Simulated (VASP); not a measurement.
# TiAu (P-6m2) in VASP: notebook

The runs below take TiAu through single point, with r2SCAN.

Everything below comes from runs of VASP 6.6.1. Logs are shortened: lines on timing, memory, paths and dates and some standing lists are left out, and cuts for length are marked.

### 1 The cell of the first run

It takes space group P-6m2 (No. 187, hexagonal). Conventional cell: a = 3.026 Å, b = 3.026 Å, c = 4.614 Å, α = 90.00°, β = 90.00°, γ = 120.00°. Ti (site symmetry -6m2) has 6 Au at 2.89 Å and 6 Ti at 3.03 Å within 3.8 Å. Within 3.8 Å of Au (site symmetry -6m2) lie 6 Ti at 2.89 Å and 6 Au at 3.03 Å.

### 2 Single point, r2SCAN, collinear spin, ferromagnetic start (volume scaled by 1.04)

Contents of POSCAR:

```
TiAu
1.0
    3.0257761701      0.0000000000      0.0000000000
   -1.5128880851      2.6203990295      0.0000000000
    0.0000000000      0.0000000000      4.6139461619
Ti Au
1 1
Direct
    0.0000000000      0.0000000000      0.0000000000
    0.3333333333      0.6666666667      0.5000000000
```

Contents of INCAR.step1:

```
  ALGO = Normal
  EDIFF = 1E-4
  ENCUT = 520
  GGA = PE
  ISMEAR = -1
  ISPIN = 2
  LASPH = True
  LCHARG = False
  LMAXMIX = 4
  LREAL = False
  LWAVE = True
  MAGMOM = 1 0
  NBANDS = 22
  NELM = 150
  PREC = Accurate
  SIGMA = 0.05
```

Contents of INCAR.step2:

```
  ALGO = Normal
  EDIFF = 1E-6
  ENCUT = 520
  ISIF = 2
  ISMEAR = -1
  ISPIN = 2
  ISTART = 1
  LASPH = True
  LCHARG = False
  LMAXMIX = 4
  LMIXTAU = True
  LORBIT = 11
  LREAL = False
  LWAVE = False
  MAGMOM = 1 0
  METAGGA = R2SCAN
  NBANDS = 22
  NELM = 150
  PREC = Accurate
  SIGMA = 0.05
```

Contents of KPOINTS:

```
k-points
0
Gamma
  13 13 7
```

Potentials or basis: VASP PAW PBE potentials, release 64 (Ti_sv, Au).

On the command line:

```
$ cat potpaw_PBE.64/Ti_sv/POTCAR potpaw_PBE.64/Au/POTCAR > POTCAR
$ cp INCAR.step1 INCAR
$ mpirun -np 1 vasp_std > vasp.out
$ cp INCAR.step2 INCAR
$ mpirun -np 1 vasp_std > vasp.out
```

OUTCAR:

```text
EDIFF = 1E-6
   ENCUT = 520
   ISIF = 2
   ISMEAR = -1
   ISPIN = 2
   ISTART = 1
   LASPH = True
   LORBIT = 11
   LREAL = False
   METAGGA = R2SCAN
   NELM = 150
   PREC = Accurate

 ion  position               nearest neighbor table
   1  0.000  0.000  0.000-   2 2.89   2 2.89   2 2.89   2 2.89   2 2.89   2 2.89
   2  0.333  0.667  0.500-   1 2.89   1 2.89   1 2.89   1 2.89   1 2.89   1 2.89

  LATTYP: Found a hexagonal cell.
 ALAT       =     3.0257761701
 C/A-ratio  =     1.5248801969

  Lattice vectors:

 A1 = (   3.0257761701,   0.0000000000,   0.0000000000)
 A2 = (  -1.5128880851,   2.6203990295,   0.0000000000)
 A3 = (   0.0000000000,   0.0000000000,   4.6139461619)

Analysis of symmetry for initial positions (statically):
=====================================================================
 Subroutine PRICEL returns:
 Original cell was already a primitive cell.

 Routine SETGRP: Setting up the symmetry group for a
 hexagonal supercell.

 Subroutine GETGRP returns: Found 12 space group operations
 (whereof 12 operations were pure point group operations)
 out of a pool of 24 trial point group operations.

The static configuration has the point symmetry D_3h.

Analysis of symmetry for dynamics (positions and initial velocities):
=====================================================================
 Subroutine PRICEL returns:
 Original cell was already a primitive cell.

 Routine SETGRP: Setting up the symmetry group for a
 hexagonal supercell.

 Subroutine GETGRP returns: Found 12 space group operations
 (whereof 12 operations were pure point group operations)
 out of a pool of 24 trial point group operations.

The dynamic configuration has the point symmetry D_3h.

Analysis of structural, dynamic, and magnetic symmetry:
=====================================================================
 Subroutine PRICEL returns:
 Original cell was already a primitive cell.

 Routine SETGRP: Setting up the symmetry group for a
 hexagonal supercell.

 Subroutine GETGRP returns: Found 12 space group operations
 (whereof 12 operations were pure point group operations)
 out of a pool of 24 trial point group operations.

The overall configuration has the point symmetry D_3h.

 Subroutine INISYM returns: Found 12 space group operations
 (whereof 12 operations are pure point group operations),
 and found     1 'primitive' translations

----------------------------------------------------------------------------------------

                                     Primitive cell

[... 106 lines left out ...]
   EFERMI_NEDOS =   21; number of points for ismear=-14 and -15
   IALGO  =     38    algorithm
   IMIX   =      4    mixing-type and parameters
     AMIX     =   0.40;   BMIX     =  1.00
     AMIX_MAG =   1.60;   BMIX_MAG =  1.00
  volume/ion in A,a.u.               =      18.29       123.44
  Fermi-wavevector in a.u.,A,eV,Ry     =   1.402464  2.650274 26.761388  1.966907
  Thomas-Fermi vector in A             =   2.525224
   LORBIT       =     11    0 simple, 1 ext, 2 COOP (PROOUT), +10 PAW based schemes
   METAGGA = R2SCAN    functional components
   LHFCALC =     F    Hartree Fock is set to
   AEXX    =    0.0000 exact exchange contribution
   IVDW    =     0    specifies the selected vdW correction
   LEPSILON=     F    determine dielectric tensor
   LRPA    =     F    only Hartree local field effects (RPA)
 spin polarized calculation
  energy-cutoff  :      520.00
  volume of cell :       36.58
 maximum number of plane-waves:      1007
 NGX is ok and might be reduce to    24
   NGX = 11   NGY = 11   NGZ = 17

 number of electron      23.0000005 magnetization       0.9831369

 Free energy of the ion-electron system (eV)
  ---------------------------------------------------
  ext. energy  EPLUGINS =         0.00000000
  ---------------------------------------------------
  free energy    TOTEN  =       -63.88632850 eV

  energy without entropy =      -63.87785444  energy(sigma->0) =      -63.88209147

 E-fermi :   8.3019     XC(G=0): -12.6634

 val. band max:        8.2843378111   @ k =   0.3077   0.3077   0.0000
 cond. band min:       8.3101114255   @ k =   0.1538  -0.0000   0.0000
 fundamental gap:      0.0257736144
 Fermi energy:         8.3018507988

 spin component 1

 k-point     1 :       0.0000    0.0000    0.0000
  band No.  band energies     occupation
      1     -51.6735      1.00000
      2     -26.8692      1.00000
      3     -26.6647      1.00000
      4     -26.6647      1.00000
      5      -0.4378      1.00000
      6       2.0675      1.00000
[... 589 lines left out ...]
     21      24.7106      0.00000
     22      26.0506      0.00000

 [... further k-points ...]

 spin component 2

 k-point     1 :       0.0000    0.0000    0.0000
  band No.  band energies     occupation
      1     -50.8280      1.00000
      2     -26.2275      1.00000
      3     -25.7245      1.00000
      4     -25.7245      1.00000
      5      -0.2218      1.00000
      6       2.2438      1.00000
[... 589 lines left out ...]
     21      25.1395      0.00000
     22      26.3253      0.00000

 [... further k-points ...]
[... 5 lines left out ...]
  --------------------------------------------------------------------------------------
  -------------------------------------------------------------------------------------
  Total       -1.3283937     -1.3283937     -2.1303893      0.0000000      0.0000000     -0.0000000
  in kB      -58.1782477    -58.1782477    -93.3023960      0.0000000      0.0000000     -0.0000000
  external PRESSURE =     -69.8862971 kB  Pullay stress =       0.0000000 kB

 VOLUME and BASIS-vectors are now :
 -----------------------------------------------------------------------------
  energy-cutoff  :      520.00
  volume of cell :       36.58
      direct lattice vectors                 reciprocal lattice vectors
     3.025776170  0.000000000  0.000000000     0.330493713  0.190810634  0.000000000
    -1.512888085  2.620399030  0.000000000     0.000000000  0.381621268  0.000000000
     0.000000000  0.000000000  4.613946162     0.000000000  0.000000000  0.216734215

 POSITION                                       TOTAL-FORCE (eV/Angst)
 -----------------------------------------------------------------------------------
      0.00000      0.00000      0.00000         0.000000      0.000000      0.000000
     -0.00000      1.74693      2.30697        -0.000000     -0.000000      0.000000
 -----------------------------------------------------------------------------------
    total drift:                                0.000000     -0.000000     -0.000000

  FREE ENERGIE OF THE ION-ELECTRON SYSTEM (eV)
  ---------------------------------------------------
  free  energy   TOTEN  =       -63.8863284996 eV

  energy  without entropy=      -63.8778544390  energy(sigma->0) =      -63.88209147

 total charge

# of ion       s       p       d       tot
------------------------------------------
    1        2.196   6.106   1.777  10.079
    2        0.670   0.402   8.638   9.710
--------------------------------------------------
tot          2.866   6.508  10.416  19.789

 magnetization (x)

# of ion       s       p       d       tot
------------------------------------------
    1        0.015   0.037   0.646   0.697
    2       -0.013   0.009   0.003  -0.001
--------------------------------------------------
tot          0.002   0.045   0.649   0.696
```

Wall time 2.5 min (1 thread of Intel Xeon 6975P-C (Granite Rapids), shared host); peak memory 0.25 GiB.

What came out:

- Free energy: -63.8863 eV
- Pressure: -7.0 GPa
- Band gap on the k mesh: zero (filled and empty bands overlap)
- Net moment: 0.98 μB per cell
- Site moments: Ti +0.70; Au -0.00 μB
- Valence electrons inside the program's atomic spheres: Ti 10.08; Au 9.71

Caveat: the PAW data sets were made with another functional, which shifts forces and pressure a little; spin-orbit coupling is left out, which moves the levels of the heavy elements.

### 3 Single point, r2SCAN, collinear spin, ferromagnetic start (volume scaled by 1.1)

Contents of POSCAR:

```
TiAu
1.0
    3.0828797151      0.0000000000      0.0000000000
   -1.5414398576      2.6698521501      0.0000000000
    0.0000000000      0.0000000000      4.7010222268
Ti Au
1 1
Direct
    0.0000000000      0.0000000000      0.0000000000
    0.3333333333      0.6666666667      0.5000000000
```

Contents of INCAR.step1:

```
SYSTEM = TiAu
PREC = Accurate
ENCUT = 520
ISMEAR = -1
SIGMA = 0.05
LREAL = .False.
LASPH = .True.
NELM = 150
ISPIN = 2
MAGMOM = 1 0
LMAXMIX = 4
NBANDS = 22
GGA = PE
ALGO = Normal
EDIFF = 1E-4
LWAVE = .True.
LCHARG = .False.
```

Contents of INCAR.step2:

```
SYSTEM = TiAu
PREC = Accurate
ENCUT = 520
EDIFF = 1E-6
ISMEAR = -1
SIGMA = 0.05
LREAL = .False.
LASPH = .True.
NELM = 150
ALGO = Normal
ISIF = 2
LWAVE = .False.
LCHARG = .True.
ISPIN = 2
MAGMOM = 1 0
LORBIT = 11
LMAXMIX = 4
METAGGA = R2SCAN
LMIXTAU = .True.
LELF = .True.
LVHAR = .True.
NBANDS = 22
ISTART = 1
```

Contents of KPOINTS:

```
regular mesh
0
Gamma
  13 13 7
  0 0 0
```

Potentials or basis: VASP PAW PBE potentials, release 64 (Ti_sv, Au).

On the command line:

```
$ cat potpaw_PBE.64/Ti_sv/POTCAR potpaw_PBE.64/Au/POTCAR > POTCAR
$ cp INCAR.step1 INCAR
$ mpirun -np 1 vasp_std > vasp.out
$ cp INCAR.step2 INCAR
$ mpirun -np 1 vasp_std > vasp.out
```

Run time: 2.4 min. Hardware: 1 thread of Intel Xeon 6975P-C (Granite Rapids), shared host; peak memory 0.26 GiB.

It converged, with:

```yaml
Free_energy: -63.7608 eV
Pressure: -11.9 GPa
Band_gap_on_the_k_mesh: zero (filled and empty bands overlap)
Net_moment: 1.02 μB per cell
Site_moments: Ti +0.73; Au -0.01 μB
Valence_electrons_inside_the_program's_atomic_spheres: Ti 10.03; Au 9.66
```

Stress tensor (GPa, compression positive):
```
-10.28   0.00   0.00
  0.00 -10.28   0.00
  0.00   0.00 -15.20
```

Levels at points of the mesh, in eV from the Fermi level:
Spin up:
```
           k point  band 9  band 10  band 11  band 12  band 13  band 14  band 15  band 16
(0.00, 0.00, 0.00)   -3.71    -3.71    -1.44     0.02     0.27     0.27     1.78     1.78
```
Spin down:
| k point | band 7 | band 8 | band 9 | band 10 | band 11 | band 12 | band 13 | band 14 | band 15 | band 16 |
| --- | --- | --- | --- | --- | --- | --- | --- | --- | --- | --- |
| (0.00, 0.00, 0.00) | -4.53 | -4.53 | -3.71 | -3.71 | -0.21 | 0.21 | 1.42 | 1.42 | 2.36 | 2.36 |

Caveat: the PAW data sets were made with another functional, which shifts forces and pressure a little; spin-orbit coupling is left out, which moves the levels of the heavy elements.

### 4 Single point, r2SCAN, collinear spin, ferromagnetic start (volume scaled by 1.25)

Contents of POSCAR:

```
TiAu
1.0
    3.2170836695      0.0000000000      0.0000000000
   -1.6085418347      2.7860761838      0.0000000000
    0.0000000000      0.0000000000      4.9056671791
Ti Au
1 1
Direct
    0.0000000000      0.0000000000      0.0000000000
    0.3333333333      0.6666666667      0.5000000000
```

Contents of INCAR.step1:

```
SYSTEM = TiAu
PREC     = Accurate       ! precision mode
ENCUT    = 520            ! plane-wave cutoff, eV
ISMEAR   = -1             ! smearing method
SIGMA    = 0.05           ! smearing width, eV
LREAL    = .False.        ! projectors in reciprocal space
LASPH    = .True.         ! aspherical terms in the spheres
NELM     = 150            ! most SCF steps
ISPIN    = 2              ! spin polarisation
MAGMOM   = 1 0            ! initial moments
LMAXMIX  = 4              ! l up to which the mixer works
NBANDS   = 22             ! bands
GGA      = PE             ! functional
ALGO     = Normal         ! electronic algorithm
EDIFF    = 1E-4           ! SCF threshold, eV
LWAVE    = .True.         ! write WAVECAR
LCHARG   = .False.        ! write CHGCAR
```

Contents of INCAR.step2:

```
SYSTEM = TiAu
PREC     = Accurate       ! precision mode
ENCUT    = 520            ! plane-wave cutoff, eV
EDIFF    = 1E-7           ! SCF threshold, eV
ISMEAR   = -1             ! smearing method
SIGMA    = 0.05           ! smearing width, eV
LREAL    = .False.        ! projectors in reciprocal space
LASPH    = .True.         ! aspherical terms in the spheres
NELM     = 150            ! most SCF steps
ALGO     = Normal         ! electronic algorithm
ISIF     = 2              ! what is computed and relaxed
LWAVE    = .False.        ! write WAVECAR
LCHARG   = .True.         ! write CHGCAR
ISPIN    = 2              ! spin polarisation
MAGMOM   = 1 0            ! initial moments
LORBIT   = 11             ! projections on sites
LMAXMIX  = 4              ! l up to which the mixer works
METAGGA  = R2SCAN         ! meta-GGA
LMIXTAU  = .True.       
LELF     = .True.         ! ELF
LVHAR    = .True.       
NBANDS   = 22             ! bands
ISTART   = 1
```

Contents of KPOINTS:

```
Automatic mesh
0
Gamma
  13 13 7
  0 0 0
```

On the command line:

```
$ cat potpaw_PBE.64/Ti_sv/POTCAR potpaw_PBE.64/Au/POTCAR > POTCAR
$ cp INCAR.step1 INCAR
$ mpirun -np 1 vasp_std > vasp.out
$ cp INCAR.step2 INCAR
$ mpirun -np 1 vasp_std > vasp.out
```

It took 3.2 min on 1 thread of Intel Xeon 6975P-C (Granite Rapids), shared host; peak memory 0.27 GiB.

It converged, with:

| Property | Result |
| --- | --- |
| Free energy | -63.2528 eV |
| Pressure | -17.8 GPa |
| Net moment | 1.30 μB per cell |
| Site moments | Ti +0.94; Au -0.01 μB |
| Valence electrons inside the program's atomic spheres | Ti 9.94; Au 9.58 |

Stress tensor (GPa, compression positive):
```
-15.45   0.00   0.00
  0.00 -15.45   0.00
  0.00   0.00 -22.60
```

Levels at points of the mesh, in eV from the Fermi level:
Spin up:
```csv
k point,band 9,band 10,band 11,band 12,band 13,band 14,band 15,band 16
"(0.00, 0.00, 0.00)",-3.38,-3.38,-1.45,0.09,0.09,0.11,1.34,1.34
```
Spin down:
```
           k point  band 8  band 9  band 10  band 11  band 12  band 13  band 14  band 15
(0.00, 0.00, 0.00)   -4.00   -3.39    -3.39    -0.11     0.37     1.47     1.47     2.24
```

Caveat: the PAW data sets were made with another functional, which shifts forces and pressure a little; spin-orbit coupling is left out, which moves the levels of the heavy elements.

### 5 Summary

```csv
cell,gap on the mesh (eV),pressure (GPa),moment (μB)
"a = 3.026, b = 3.026, c = 4.614 Å, angles 90.0, 90.0, 120.0°, 2 atoms",none,-7.0,0.98
"a = 3.083, b = 3.083, c = 4.701 Å, angles 90.0, 90.0, 120.0°, 2 atoms",none,-11.9,1.02
"a = 3.217, b = 3.217, c = 4.906 Å, angles 90.0, 90.0, 120.0°, 2 atoms",none,-17.8,1.30
```

Alike in all rows: task single point; level r2SCAN; potentials or basis VASP PAW PBE potentials, release 64 (Ti_sv, Au); spin collinear, ferromagnetic start; k mesh 13 × 13 × 7; cutoff (eV) 520; smearing fermi-dirac 0.05 eV.

Caveats: the PAW data sets were made with another functional, which shifts forces and pressure a little; spin-orbit coupling is left out, which moves the levels of the heavy elements.

Total energies depend on the potentials used, so only differences within one code and one set of settings carry meaning.
